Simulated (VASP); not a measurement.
# Lattice of TaFe2 across functionals and dispersion corrections, part 2 of 5

Aim: relax TaFe2 with several functionals and dispersion schemes, and compare the cells. The start is a computed cell from the Materials Project.

VASP 6.6.1, plane waves and PAW; the level of theory is named at each step.

So far: The starting structure; Relaxation with LDA.

### Step 2. Relaxation with LDA (continued)

Level of this step: LDA, spin-polarised from a ferromagnetic start; plane waves and PAW (Ta_pv, Fe) (VASP).

OUTCAR, selected parts (step 2):

```text
ion  position               nearest neighbor table
   1  0.667  0.333  0.442-  11 2.80   8 2.80   5 2.80  12 2.85  12 2.85  12 2.85  10 2.87  10 2.87
                             6 2.87   6 2.87   7 2.87   7 2.87   3 2.95   3 2.95   3 2.95   4 3.04
   2  0.333  0.667  0.942-   6 2.80   7 2.80  10 2.80   9 2.85   9 2.85   9 2.85   5 2.87   5 2.87
                            11 2.87  11 2.87   8 2.87   8 2.87   4 2.95   4 2.95   4 2.95   3 3.04
   3  0.333  0.667  0.558-   6 2.80   7 2.80  10 2.80  12 2.85  12 2.85  12 2.85   5 2.87   5 2.87
                            11 2.87  11 2.87   8 2.87   8 2.87   1 2.95   1 2.95   1 2.95   2 3.04
   4  0.667  0.333  0.058-  11 2.80   8 2.80   5 2.80   9 2.85   9 2.85   9 2.85  10 2.87  10 2.87
                             6 2.87   6 2.87   7 2.87   7 2.87   2 2.95   2 2.95   2 2.95   1 3.04
   5  0.339  0.169  0.750-   8 2.39  11 2.39   9 2.44  12 2.44   8 2.47  11 2.47   1 2.80   4 2.80
                             2 2.87   3 2.87   3 2.87   2 2.87
   6  0.169  0.831  0.250-   7 2.39  10 2.39   9 2.44  12 2.44   7 2.47  10 2.47   3 2.80   2 2.80
                             1 2.87   4 2.87   4 2.87   1 2.87
   7  0.169  0.339  0.250-   6 2.39  10 2.39   9 2.44  12 2.44   6 2.47  10 2.47   2 2.80   3 2.80
                             1 2.87   4 2.87   4 2.87   1 2.87
   8  0.831  0.661  0.750-  11 2.39   5 2.39   9 2.44  12 2.44  11 2.47   5 2.47   1 2.80   4 2.80
                             3 2.87   2 2.87   3 2.87   2 2.87
   9  0.000  0.000  0.000-   7 2.44   8 2.44   5 2.44  10 2.44   6 2.44  11 2.44   2 2.85   4 2.85
                             2 2.85   4 2.85   4 2.85   2 2.85
  10  0.661  0.831  0.250-   7 2.39   6 2.39   9 2.44  12 2.44   7 2.47   6 2.47   2 2.80   3 2.80
                             1 2.87   4 2.87   1 2.87   4 2.87
  11  0.831  0.169  0.750-   8 2.39   5 2.39   9 2.44  12 2.44   8 2.47   5 2.47   4 2.80   1 2.80
                             3 2.87   2 2.87   2 2.87   3 2.87
  12  0.000  0.000  0.500-   7 2.44   8 2.44   5 2.44  10 2.44   6 2.44  11 2.44   1 2.85   3 2.85
                             3 2.85   1 2.85   1 2.85   3 2.85

  LATTYP: Found a hexagonal cell.
 ALAT       =     4.8647920671
 C/A-ratio  =     1.6250503189

 Subroutine GETGRP returns: Found 24 space group operations
 (whereof 12 operations were pure point group operations)

The static configuration has the point symmetry D_3d.
 The point group associated with its full space group is D_6h.

 Found     10 irreducible k-points:

   k-points           NKPTS =     10   k-points in BZ     NKDIM =     10   number of bands    NBANDS=     86

   dimension x,y,z NGX =    36 NGY =   36 NGZ =   60
   dimension x,y,z NGXF=    72 NGYF=   72 NGZF=  120

   ENCUT  =  520.0 eV  38.22 Ry    6.18 a.u.   9.05  9.05 14.70*2*pi/ulx,y,z

   NELECT =     108.0000    total number of electrons

 k-points in reciprocal lattice and weights: Automatic mesh
   0.00000000  0.00000000  0.00000000       0.013
   0.20000000 -0.00000000  0.00000000       0.080
   0.40000000 -0.00000000  0.00000000       0.080
   0.20000000  0.20000000  0.00000000       0.080
   0.40000000  0.20000000  0.00000000       0.080
   0.00000000  0.00000000  0.33333333       0.027
   0.20000000 -0.00000000  0.33333333       0.160
   0.40000000 -0.00000000  0.33333333       0.160
   0.20000000  0.20000000  0.33333333       0.160
   0.40000000  0.20000000  0.33333333       0.160

 average (electrostatic) potential at core
       1 -35.2092       2 -35.2092       3 -35.2092       4 -35.2092       5 -42.0100
       6 -42.0100       7 -42.0100       8 -42.0100       9 -42.0235      10 -42.0100
      11 -42.0100      12 -42.0235

 E-fermi :   6.7442

 spin component 1
 k-point     1 :       0.0000    0.0000    0.0000
  band No.  band energies     occupation
    ...
     51       6.4169      0.99857
     52       6.4194      0.99849
     53       6.4194      0.99849
     54       6.4644      0.99630
     55       6.5507      0.97960
     56       6.7729      0.36068
     57       6.7729      0.36068
     58       6.8088      0.21568
     59       6.8088      0.21568
     60       7.2044      0.00010
    ...

 k-point     2 :       0.2000   -0.0000    0.0000
  band No.  band energies     occupation
    ...
     51       6.3236      0.99978
     52       6.4303      0.99813
     53       6.4776      0.99519
     54       6.5664      0.97226
     55       6.7148      0.64291
     56       6.7666      0.38991
     57       7.0349      0.00298
     58       7.1890      0.00014
     59       7.2742      0.00002
     60       7.3341      0.00001
    ...

 k-point     3 :       0.4000   -0.0000    0.0000
  band No.  band energies     occupation
    ...
     51       6.5328      0.98565
     52       6.5954      0.95156
     53       6.6489      0.87058
     54       6.6593      0.84532
     55       6.7316      0.56285
     56       6.9756      0.00968
     57       7.1195      0.00055
     58       7.1673      0.00021
     59       7.1853      0.00015
     60       7.2857      0.00002
    ...

 k-point     4 :       0.2000    0.2000    0.0000
  band No.  band energies     occupation
    ...
     49       6.2161      0.99997
     50       6.2264      0.99997
     51       6.3243      0.99978
     52       6.5442      0.98203
     53       6.6117      0.93402
     54       6.7640      0.40236
     55       6.7874      0.29666
     56       6.9388      0.02003
     57       6.9666      0.01158
     58       7.1526      0.00028
    ...

 k-point     5 :       0.4000    0.2000    0.0000
  band No.  band energies     occupation
    ...
     48       5.9093      1.00000
     49       6.0331      1.00000
     50       6.2253      0.99997
     51       6.2759      0.99991
     52       6.4432      0.99758
     53       6.8091      0.21460
     54       6.9315      0.02310
     55       6.9368      0.02082
     56       7.0589      0.00184
     57       7.2007      0.00011
    ...

 k-point     6 :       0.0000    0.0000    0.3333
  band No.  band energies     occupation
    ...
     52       6.4668      0.99612
     53       6.4857      0.99435
     54       6.5288      0.98672
     55       6.6486      0.87134
     56       6.6486      0.87134
     57       6.8080      0.21829
     58       7.1904      0.00013
     59       7.1904      0.00013
     60       7.5760      0.00000
     61       7.5760      0.00000
    ...

  Total        0.0202914      0.0202914      0.1184334      0.0000000      0.0000000      0.0000000
  in kB        0.2257659      0.2257659      1.3177122      0.0000000      0.0000000      0.0000000
  external PRESSURE =       0.5897480 kB  Pullay stress =       0.0000000 kB

  energy-cutoff  :      520.00
  volume of cell :      144.00
      direct lattice vectors                 reciprocal lattice vectors
     4.671195499 -0.000000000 -0.000000000     0.214077959  0.123597967 -0.000000000
    -2.335597750  4.045373968  0.000000000     0.000000000  0.247195935  0.000000000
     0.000000000 -0.000000000  7.620397353     0.000000000  0.000000000  0.131226753

 POSITION                                       TOTAL-FORCE (eV/Angst)
 -----------------------------------------------------------------------------------
      2.33560      1.34846      3.31306         0.000000      0.000000     -0.003640
     -0.00000      2.69692      7.12325         0.000000     -0.000000     -0.003640
     -0.00000      2.69692      4.30734         0.000000     -0.000000      0.003640
      2.33560      1.34846      0.49714         0.000000      0.000000      0.003640
      1.19579      0.69039      5.71530         0.001457      0.000841     -0.000000
     -1.13981      3.35499      1.90510         0.001457     -0.000841     -0.000000
      0.00000      1.38078      1.90510         0.000000      0.001683      0.000000
      2.33560      2.66460      5.71530        -0.000000     -0.001683     -0.000000
     -0.00000      0.00000      0.00000         0.000000      0.000000     -0.000000
      1.13981      3.35499      1.90510        -0.001457     -0.000841     -0.000000
      3.47541      0.69039      5.71530        -0.001457      0.000841      0.000000
      0.00000      0.00000      3.81020         0.000000     -0.000000     -0.000000
 -----------------------------------------------------------------------------------
    total drift:                               -0.000006      0.000004     -0.000001

  FREE ENERGIE OF THE ION-ELECTRON SYSTEM (eV)
  ---------------------------------------------------
  free  energy   TOTEN  =      -129.6505184198 eV

  energy  without entropy=     -129.5159320959  energy(sigma->0) =     -129.58322526

 reached required accuracy - stopping structural energy minimisation

 total charge
# of ion       s       p       d       tot
------------------------------------------
    1        0.376   6.222   2.376   8.974
    2        0.376   6.222   2.376   8.974
    3        0.376   6.222   2.376   8.974
    4        0.376   6.222   2.376   8.974
    5        0.578   0.687   6.421   7.686
    6        0.578   0.687   6.421   7.686
    7        0.578   0.687   6.421   7.686
    8        0.578   0.687   6.421   7.686
    9        0.566   0.681   6.396   7.643
   10        0.578   0.687   6.421   7.686
   11        0.578   0.687   6.421   7.686
   12        0.566   0.681   6.396   7.643
--------------------------------------------------
tot          6.106  30.373  60.821  97.299

 magnetization (x)
# of ion       s       p       d       tot
------------------------------------------
    1        0.000   0.000   0.000   0.000
    2        0.000   0.000   0.000   0.000
    3        0.000   0.000   0.000   0.000
    4        0.000   0.000   0.000   0.000
    5        0.000   0.000  -0.001  -0.001
    6        0.000   0.000  -0.001  -0.001
    7        0.000   0.000  -0.001  -0.001
    8        0.000   0.000  -0.001  -0.001
    9        0.000   0.000   0.000   0.001
   10        0.000   0.000  -0.001  -0.001
   11        0.000   0.000  -0.001  -0.001
   12        0.000   0.000   0.000   0.001
--------------------------------------------------
tot          0.000   0.000  -0.006  -0.006

[... 6 further parts left out ...]
```

The moments of the start collapse, so the state is non-magnetic; other starts or orders were not tried. The k-mesh is coarse for a metal. The PAW data sets were made with PBE, though LDA sets exist; this is a small mismatch. After so large a change of volume the plane waves of the start cell no longer fit, so the final stress carries a basis-set error. The run keeps the 24 symmetry operations of its start, so it cannot find a distortion of lower symmetry.

Relaxation path:

| step | energy less that of the first step (eV) | largest force (eV/Å) | pressure (GPa) | volume (Å³) |
| --- | --- | --- | --- | --- |
| 1 | 0.0000 | 0.5001 | -24.89 | 162.03 |
| 2 | 4.8496 | 0.9551 | 95.57 | 117.64 |
| 3 | -1.7095 | 0.8616 | -1.88 | 145.06 |
| 4 | -1.7160 | 0.8686 | -0.24 | 144.27 |
| 5 | -1.7163 | 0.8717 | 0.35 | 143.93 |
| 6 | -1.7992 | 0.1808 | 1.12 | 143.51 |
| 7 | -1.8020 | 0.1147 | 1.31 | 143.42 |
| 8 | -1.8014 | 0.0286 | -2.53 | 145.22 |
| 9 | -1.8087 | 0.0429 | -0.58 | 144.31 |
| 10 | -1.8103 | 0.0417 | 0.18 | 143.95 |
| 11 | -1.8106 | 0.0172 | 0.03 | 144.06 |
| 12 | -1.8106 | 0.0167 | -0.06 | 144.07 |
| 13 | -1.8107 | 0.0036 | 0.06 | 144.00 |

| conventional cell, symmetrised | before | after | change |
| --- | --- | --- | --- |
| a (Å) | 4.865 | 4.671 | -4.0 % |
| b (Å) | 4.865 | 4.671 | -4.0 % |
| c (Å) | 7.906 | 7.620 | -3.6 % |
| volume (Å³/atom) | 13.50 | 12.00 | -11.1 % |

The atoms that moved most (Å, as changes of fractional coordinates times the final cell):

| atom | dx | dy | dz | length |
| --- | --- | --- | --- | --- |
| Ta1 | 0.000 | 0.000 | -0.058 | 0.058 |
| Ta4 | 0.000 | 0.000 | 0.058 | 0.058 |
| Ta2 | 0.000 | 0.000 | -0.058 | 0.058 |
| Ta3 | 0.000 | 0.000 | 0.058 | 0.058 |
| Fe7 | 0.000 | 0.011 | 0.000 | 0.011 |
| Fe8 | 0.000 | -0.011 | 0.000 | 0.011 |
| Fe5 | 0.009 | 0.005 | 0.000 | 0.011 |
| Fe6 | 0.009 | -0.005 | 0.000 | 0.011 |

Final coordinates:

```cif
data_structure
_symmetry_space_group_name_H-M 'P 1'
_symmetry_Int_Tables_number 1
_cell_length_a 4.6712
_cell_length_b 4.6712
_cell_length_c 7.6204
_cell_angle_alpha 90.000
_cell_angle_beta 90.000
_cell_angle_gamma 120.000
_cell_volume 144.00
loop_
_atom_site_label
_atom_site_type_symbol
_atom_site_fract_x
_atom_site_fract_y
_atom_site_fract_z
_atom_site_occupancy
Ta1 Ta 0.66667 0.33333 0.43476 1
Ta2 Ta 0.33333 0.66667 0.93476 1
Ta3 Ta 0.33333 0.66667 0.56524 1
Ta4 Ta 0.66667 0.33333 0.06524 1
Fe5 Fe 0.34132 0.17066 0.75000 1
Fe6 Fe 0.17066 0.82934 0.25000 1
Fe7 Fe 0.17066 0.34132 0.25000 1
Fe8 Fe 0.82934 0.65868 0.75000 1
Fe9 Fe 0.00000 0.00000 0.00000 1
Fe10 Fe 0.65868 0.82934 0.25000 1
Fe11 Fe 0.82934 0.17066 0.75000 1
Fe12 Fe 0.00000 0.00000 0.50000 1
```

This step gave:

```
electrons                                         : 108
bands                                             : 86
irreducible k points                              : 10
symmetry operations                               : 24
free energy (TOTEN)                               : -129.6505 eV
energy at zero smearing                           : -129.5832 eV
Fermi energy                                      : 6.744 eV
pressure                                          : 0.05897 GPa
moment of the cell, from the last line of the log : -0.0056 μB
metallic                                          : yes
SCF cycles over all ionic steps                   : 228
```

Spin moment in the PAW sphere by atom:

| atom | spin moment in the PAW sphere (μB) |
| --- | --- |
| Ta1 | 0.0000 |
| Ta2 | 0.0000 |
| Ta3 | 0.0000 |
| Ta4 | 0.0000 |
| Fe5 | -0.0010 |
| Fe6 | -0.0010 |
| Fe7 | -0.0010 |
| Fe8 | -0.0010 |
| Fe9 | 0.0010 |
| Fe10 | -0.0010 |
| Fe11 | -0.0010 |
| Fe12 | 0.0010 |

It ends with a largest force of 0.004 eV/Å and a pressure of 0.06 GPa. The conventional cell has a = 4.671 and c = 7.620 Å. The moments are lost on the way, which shrinks a magnet's cell; a magnetic solution may have been missed.

Wall times in the study that this comes from, which may hold more runs than are used here (VASP, cell relaxation, TaFe2, 12 atoms, k-mesh 5×5×3, cutoff 520 eV), all on 8 MPI ranks of Intel Xeon Platinum 8259CL at 2.50GHz (Skylake/Cascade Lake), shared host:

| level | wall time |
| --- | --- |
| LDA, spin-polarised | 17 min |
| PBEsol, spin-polarised | 12 min |
| r2SCAN, spin-polarised | 21 min |
| r2SCAN+rVV10, spin-polarised | 32 min |
| SCAN, spin-polarised | 24 min |
| vdW-DF-cx, spin-polarised | 55 min |

(Part 2 of 5 ends here.)

[Lines on the potential files, build, host, timing and source positions are cut from VASP's logs without a mark.]

[Logs are printed without paths, hosts, clocks, repeated set-up lines and the standing remarks that a program may print on its own settings, such as how far it seeks lower states.]

[Hosts, paths, dates, database ids (printed as entryN), source tags and the programs' standing remarks are cut or masked in the printed files.]

[A measured line is paired with the nearest computed mode of its activity, which favours agreement.]

[In band tables of VASP the shares of atoms and orbitals are scaled to a sum of 1 inside the atoms' spheres.]
